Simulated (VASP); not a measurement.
A run of VASP 6.6.1 is set up as follows.

File INCAR:

```
SYSTEM = KRuN
ALGO = Normal
EDIFF = 1E-7
ENCUT = 520
GGA = PE
ISIF = 2
ISMEAR = -1
LASPH = .TRUE.
LCHARG = .FALSE.
LREAL = .FALSE.
LWAVE = .FALSE.
NBANDS = 21
NELM = 80
PREC = Accurate
SIGMA = 0.05
```

KPOINTS

```
k-points
0
G
  9 9 5
  0 0 0
```

POSCAR

```
KRuN
1.0
    2.8411024619     -1.6455321026      0.0000000000
    2.8411024619      1.6455321026      0.0000000000
   -1.8915224924      0.0000000000      5.6028914484
Ru K N
1 1 1
Direct
    0.4173780000      0.4202850000      0.5413130000
    0.9166030000      0.9338570000      0.0644740000
    0.7423260000      0.7363780000      0.4781390000
```

Potentials or basis: VASP PAW PBE potentials, release 64 (Ru_pv, K_sv, N).

Run with:

```sh
$ cat potpaw_PBE.64/Ru_pv/POTCAR potpaw_PBE.64/K_sv/POTCAR potpaw_PBE.64/N/POTCAR > POTCAR
$ mpirun -np 1 vasp_std > vasp.out
```

What does it give for the band gap on the k mesh?

0.61 eV, indirect (least direct gap 1.16 eV).

Predict the largest force.

1.043 eV/Å.

Stress tensor (GPa, compression positive):
```
-0.34 -0.65  0.56
-0.65  2.82 -0.19
 0.56 -0.19  0.56
```

Caveat: an odd mesh through Γ misses points on the zone boundary, where band edges often lie.

Timing: the PBE single point behind this (3 atoms in its input) took 3.8 min (wall time) on one MPI rank of AMD EPYC 7R43 (Zen 3). The host was shared, so the time is rough.
